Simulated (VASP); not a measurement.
# Zr2Bi (P4_2/mnm) in VASP: a series of runs

The runs below take Zr2Bi through single point, with PBEsol.

Program: VASP 6.6.1. These are calculated values, not measurements. Logs are shortened: lines on timing, memory, paths and dates and some standing lists are left out, and cuts for length are marked.

## 1. The cell of the first run

The structure is tetragonal, space group P4_2/mnm (No. 136). The conventional cell has a = 5.944 Å, b = 5.944 Å, c = 3.622 Å, α = 90.00°, β = 90.00°, γ = 90.00°. Zr (site symmetry m2m) has 3 Bi at 2.48 to 2.50 Å within 3.3 Å. Bi (site symmetry mmm) has 6 Zr at 2.48 to 2.50 Å within 3.3 Å.

## 2. Single point, PBEsol

INCAR reads:

```
SYSTEM = Zr2Bi
  PREC = Accurate
  ENCUT = 520
  EDIFF = 1E-7
  ISMEAR = 0
  SIGMA = 0.1
  LREAL = .FALSE.
  LASPH = .TRUE.
  NELM = 80
  ALGO = Normal
  ISIF = 2
  LWAVE = .FALSE.
  LCHARG = .FALSE.
  GGA = PS
  NBANDS = 48
```

KPOINTS reads:

```
regular mesh
0
G
  4 4 6
  0 0 0
```

POSCAR reads:

```
Zr2Bi
1.0
    5.9435855903      0.0000000000      0.0000000000
    0.0000000000      5.9435855903      0.0000000000
    0.0000000000      0.0000000000      3.6224111521
Zr Bi
4 2
Direct
    0.2954633019      0.2954633019      0.0000000000
    0.7045366981      0.7045366981      0.0000000000
    0.7954633019      0.2045366981      0.5000000000
    0.2045366981      0.7954633019      0.5000000000
    0.0000000000      0.0000000000      0.0000000000
    0.5000000000      0.5000000000      0.5000000000
```

Potentials or basis: VASP PAW PBE potentials, release 64 (Zr_sv, Bi_d).

Started as:

```bash
cat potpaw_PBE.64/Zr_sv/POTCAR potpaw_PBE.64/Bi_d/POTCAR > POTCAR
mpirun -np 1 vasp_std > vasp.out
```

OUTCAR:

```text
SYSTEM = Zr2Bi
   PREC = Accurate
   ENCUT = 520
   EDIFF = 1E-7
   ISMEAR = 0
   LREAL = .FALSE.
   LASPH = .TRUE.
   NELM = 80
   ISIF = 2
   GGA = PS

 ion  position               nearest neighbor table
   1  0.295  0.295  0.000-   5 2.48   6 2.50   6 2.50   2 3.44   4 3.52   3 3.52   4 3.52   3 3.52
                             4 3.52   4 3.52   3 3.52   3 3.52
   2  0.705  0.705  0.000-   5 2.48   6 2.50   6 2.50   1 3.44   4 3.52   3 3.52   4 3.52   3 3.52
                             3 3.52   3 3.52   4 3.52   4 3.52
   3  0.795  0.205  0.500-   6 2.48   5 2.50   5 2.50   4 3.44   1 3.52   1 3.52   2 3.52   2 3.52
                             2 3.52   2 3.52   1 3.52   1 3.52
   4  0.205  0.795  0.500-   6 2.48   5 2.50   5 2.50   3 3.44   1 3.52   1 3.52   2 3.52   2 3.52
                             1 3.52   1 3.52   2 3.52   2 3.52
   5  0.000  0.000  0.000-   1 2.48   2 2.48   3 2.50   4 2.50   3 2.50   4 2.50
   6  0.500  0.500  0.500-   3 2.48   4 2.48   1 2.50   2 2.50   1 2.50   2 2.50

  LATTYP: Found a simple tetragonal cell.
 ALAT       =     5.9435855903
 C/A-ratio  =     0.6094656327

  Lattice vectors:

 A1 = (   5.9435855903,   0.0000000000,   0.0000000000)
 A2 = (   0.0000000000,   5.9435855903,   0.0000000000)
 A3 = (   0.0000000000,   0.0000000000,   3.6224111521)

Analysis of symmetry for initial positions (statically):
=====================================================================
 Subroutine PRICEL returns:
 Original cell was already a primitive cell.

 Routine SETGRP: Setting up the symmetry group for a
 simple tetragonal supercell.

 Subroutine GETGRP returns: Found 16 space group operations
 (whereof  8 operations were pure point group operations)
 out of a pool of 16 trial point group operations.

The static configuration has the point symmetry D_2h.
 The point group associated with its full space group is D_4h.

Analysis of symmetry for dynamics (positions and initial velocities):
=====================================================================
 Subroutine PRICEL returns:
 Original cell was already a primitive cell.

 Routine SETGRP: Setting up the symmetry group for a
 simple tetragonal supercell.

 Subroutine GETGRP returns: Found 16 space group operations
 (whereof  8 operations were pure point group operations)
 out of a pool of 16 trial point group operations.

The dynamic configuration has the point symmetry D_2h.
 The point group associated with its full space group is D_4h.

 Subroutine INISYM returns: Found 16 space group operations
 (whereof  8 operations are pure point group operations),
 and found     1 'primitive' translations

----------------------------------------------------------------------------------------

                                     Primitive cell

  volume of cell :     127.9661

  direct lattice vectors                    reciprocal lattice vectors
     5.943585590  0.000000000  0.000000000     0.168248608  0.000000000  0.000000000
     0.000000000  5.943585590  0.000000000     0.000000000  0.168248608  0.000000000
     0.000000000  0.000000000  3.622411152     0.000000000  0.000000000  0.276059221

  length of vectors
     5.943585590  5.943585590  3.622411152     0.168248608  0.168248608  0.276059221

  position of ions in fractional coordinates (direct lattice)
     0.295463302  0.295463302  0.000000000
     0.704536698  0.704536698  0.000000000
     0.795463302  0.204536698  0.500000000
     0.204536698  0.795463302  0.500000000
     0.000000000  0.000000000  0.000000000
     0.500000000  0.500000000  0.500000000

  ion indices of the primitive-cell ions
   primitive index   ion index
                 1           1
                 2           2
                 3           3
                 4           4
                 5           5
                 6           6

----------------------------------------------------------------------------------------

 KPOINTS: regular mesh

Automatic generation of k-mesh.
 Grid dimensions read from file:
 generate k-points for:    4    4    6

 Generating k-lattice:

  Cartesian coordinates                     Fractional coordinates (reciprocal lattice)
     0.042062152  0.000000000  0.000000000     0.250000000  0.000000000  0.000000000
     0.000000000  0.042062152  0.000000000     0.000000000  0.250000000  0.000000000
     0.000000000  0.000000000  0.046009870     0.000000000  0.000000000  0.166666667

  Length of vectors
     0.042062152  0.042062152  0.046009870

  Shift w.r.t. Gamma in fractional coordinates (k-lattice)
     0.000000000  0.000000000  0.000000000

 Subroutine IBZKPT returns following result:
 ===========================================

 Found     24 irreducible k-points:

 Following reciprocal coordinates:
            Coordinates               Weight
  0.000000  0.000000  0.000000      1.000000
  0.250000  0.000000  0.000000      4.000000
  0.500000  0.000000  0.000000      2.000000
  0.250000  0.250000  0.000000      4.000000
  0.500000  0.250000  0.000000      4.000000
  0.500000  0.500000  0.000000      1.000000
[... 16 lines left out ...]
  0.500000  0.250000  0.500000      4.000000
  0.500000  0.500000  0.500000      1.000000
   k-points           NKPTS =     24   k-points in BZ     NKDIM =     24   number of bands    NBANDS=     48
   number of dos      NEDOS =    301   number of ions     NIONS =      6
   total plane-waves  NPLWV =  64512
   dimension x,y,z NGX =    48 NGY =   48 NGZ =   28
   dimension x,y,z NGXF=    96 NGYF=   96 NGZF=   56
   ions per type =               4   2
   NGX,Y,Z   is equivalent  to a cutoff of  13.43, 13.43, 12.85 a.u.
   NGXF,Y,Z  is equivalent  to a cutoff of  26.85, 26.85, 25.70 a.u.
 SYSTEM =  Zr2Bi
   PREC   = accura    normal or accurate (medium, high low for compatibility)
   ISTART =      0    job   : 0-new  1-cont  2-samecut
   ICHARG =      2    charge: 1-file 2-atom 10-const
   ISPIN  =      1    spin polarized calculation?
   LNONCOLLINEAR =      F non collinear calculations
   LSORBIT =      F    spin-orbit coupling
   LASPH  =      T    aspherical Exc in radial PAW
   ENCUT  =  520.0 eV  38.22 Ry    6.18 a.u.  11.05 11.05  6.74*2*pi/ulx,y,z
   NELM   =     80;   NELMIN=  2; NELMDL= -5     # of ELM steps
   EDIFF  = 0.1E-06   stopping-criterion for ELM
   LREAL  =      F    real-space projection
   EDIFFG = 0.1E-05   stopping-criterion for IOM
   NSW    =      0    number of steps for IOM
   IBRION =     -1    ionic relax: 0-MD 1-quasi-New 2-CG
   NFREE  =      0    steps in history (QN), initial steepest desc. (CG)
   ISIF   =      2    stress and relaxation
   ISYM   =      2    0-nonsym 1-usesym 2-fastsym
   POTIM  = 0.5000    time-step for ionic-motion
   TEBEG  =    0.0;   TEEND  =   0.0 temperature during run
   PSTRESS=    0.0 pullay stress
   NELECT =      78.0000    total number of electrons
   NUPDOWN=      -1.0000    fix difference up-down
   EMIN   =  10.00;   EMAX   =-10.00  energy-range for DOS
   EFERMI =   0.00;   METHOD = LEGACY
   ISMEAR =     0;   SIGMA  =   0.10  broadening in eV -4-tet -1-fermi 0-gaus
   EFERMI_NEDOS =   21; number of points for ismear=-14 and -15
   IALGO  =     38    algorithm
   IMIX   =      4    mixing-type and parameters
     AMIX     =   0.40;   BMIX     =  1.00
     AMIX_MAG =   1.60;   BMIX_MAG =  1.00
  volume/ion in A,a.u.               =      21.33       143.93
  Fermi-wavevector in a.u.,A,eV,Ry     =   1.388060  2.623052 26.214472  1.926709
  Thomas-Fermi vector in A             =   2.512222
   LORBIT       =      0    0 simple, 1 ext, 2 COOP (PROOUT), +10 PAW based schemes
   GGA     = PS    functional components
   LHFCALC =     F    Hartree Fock is set to
   AEXX    =    0.0000 exact exchange contribution
   IVDW    =     0    specifies the selected vdW correction
   LEPSILON=     F    determine dielectric tensor
   LRPA    =     F    only Hartree local field effects (RPA)
 non-spin polarized calculation
 Gauss-broadening in eV      SIGMA  =   0.10
  energy-cutoff  :      520.00
  volume of cell :      127.97
 maximum number of plane-waves:      3476
 NGX is ok and might be reduce to    48
   NGX = 23   NGY = 23   NGZ = 13

 number of electron      77.9999993 magnetization

 Free energy of the ion-electron system (eV)
  ---------------------------------------------------
  ext. energy  EPLUGINS =         0.00000000
  ---------------------------------------------------
  free energy    TOTEN  =       -34.64728275 eV

  energy without entropy =      -34.63142498  energy(sigma->0) =      -34.63935386

 E-fermi :  10.5550     XC(G=0): -11.6443

 val. band max:       10.5418347510   @ k =   0.2500   0.2500   0.0000
 cond. band min:      10.5929078681   @ k =   0.2500   0.2500   0.3333
 fundamental gap:      0.0510731172
 Fermi energy:        10.5549586543

 k-point     1 :       0.0000    0.0000    0.0000
  band No.  band energies     occupation
      1     -38.1311      2.00000
      2     -38.0725      2.00000
      3     -38.0725      2.00000
      4     -38.0645      2.00000
      5     -17.2261      2.00000
      6     -17.1316      2.00000
[... 40 lines left out ...]
     47      13.4881      0.00000
     48      14.0163      0.00000

 k-point     2 :       0.2500    0.0000    0.0000
  band No.  band energies     occupation
      1     -38.1232      2.00000
      2     -38.0831      2.00000
      3     -38.0707      2.00000
      4     -38.0637      2.00000
      5     -17.1406      2.00000
      6     -17.0661      2.00000
[... 40 lines left out ...]
     47      12.9249      0.00000
     48      13.6680      0.00000

 k-point     3 :       0.5000    0.0000    0.0000
  band No.  band energies     occupation
      1     -38.1038      2.00000
      2     -38.1038      2.00000
      3     -38.0666      2.00000
      4     -38.0666      2.00000
      5     -16.9642      2.00000
      6     -16.9642      2.00000
[... 1060 lines left out ...]
     47      13.7751      0.00000
     48      13.7752      0.00000

 k-point    24 :       0.5000    0.5000    0.5000
  band No.  band energies     occupation
      1     -38.0778      2.00000
      2     -38.0778      2.00000
      3     -38.0689      2.00000
      4     -38.0689      2.00000
      5     -16.9992      2.00000
      6     -16.9992      2.00000
[... 40 lines left out ...]
     47      13.8168      0.00000
     48      13.8171      0.00000

------------------------ aborting loop because EDIFF is reached ----------------------------------------

  FORCE on cell =-STRESS in cart. coord.  units (eV):
  Direction    XX          YY          ZZ          XY          YZ          ZX
  --------------------------------------------------------------------------------------
  -------------------------------------------------------------------------------------
  Total       42.9178866     42.9178866     48.3288019      0.0000000      0.0000000      0.0000000
  in kB      537.3461309    537.3461309    605.0925798      0.0000000      0.0000000      0.0000000
  external PRESSURE =     559.9282805 kB  Pullay stress =       0.0000000 kB

 VOLUME and BASIS-vectors are now :
 -----------------------------------------------------------------------------
  energy-cutoff  :      520.00
  volume of cell :      127.97
      direct lattice vectors                 reciprocal lattice vectors
     5.943585590  0.000000000  0.000000000     0.168248608  0.000000000  0.000000000
     0.000000000  5.943585590  0.000000000     0.000000000  0.168248608  0.000000000
     0.000000000  0.000000000  3.622411152     0.000000000  0.000000000  0.276059221

 POSITION                                       TOTAL-FORCE (eV/Angst)
 -----------------------------------------------------------------------------------
      1.75611      1.75611      0.00000        -0.953908     -0.953908      0.000000
      4.18747      4.18747      0.00000         0.953908      0.953908     -0.000000
      4.72790      1.21568      1.81121        -0.953908      0.953908     -0.000000
      1.21568      4.72790      1.81121         0.953908     -0.953908     -0.000000
      0.00000      0.00000      0.00000         0.000000     -0.000000     -0.000000
      2.97179      2.97179      1.81121         0.000000     -0.000000     -0.000000
 -----------------------------------------------------------------------------------
    total drift:                                0.000000     -0.000000     -0.000000

  FREE ENERGIE OF THE ION-ELECTRON SYSTEM (eV)
  ---------------------------------------------------
  free  energy   TOTEN  =       -34.6472827505 eV

  energy  without entropy=      -34.6314249765  energy(sigma->0) =      -34.63935386
```

It took 3 min on 1 thread of Intel Xeon Platinum 8259CL at 2.50GHz (Skylake/Cascade Lake), shared host; peak memory 0.3 GiB.

What came out:

```yaml
Free_energy: -34.6473 eV
Pressure: 56.0 GPa
Largest_force: 1.349 eV/Å
Band_gap_on_the_k_mesh: zero (band 39 reaches 11.43 eV, above the bottom of band 40 at 9.75 eV)
```

Forces on the atoms (eV/Å):
```
Zr  -0.954 -0.954  0.000
Zr   0.954  0.954  0.000
Zr  -0.954  0.954  0.000
Zr   0.954 -0.954  0.000
Bi   0.000  0.000  0.000
Bi   0.000  0.000  0.000
```

Caveat: the PAW data sets were made with another functional, which shifts forces and pressure a little; spin-orbit coupling is left out, which moves the levels of the heavy elements.

[end of part 1 of 2]
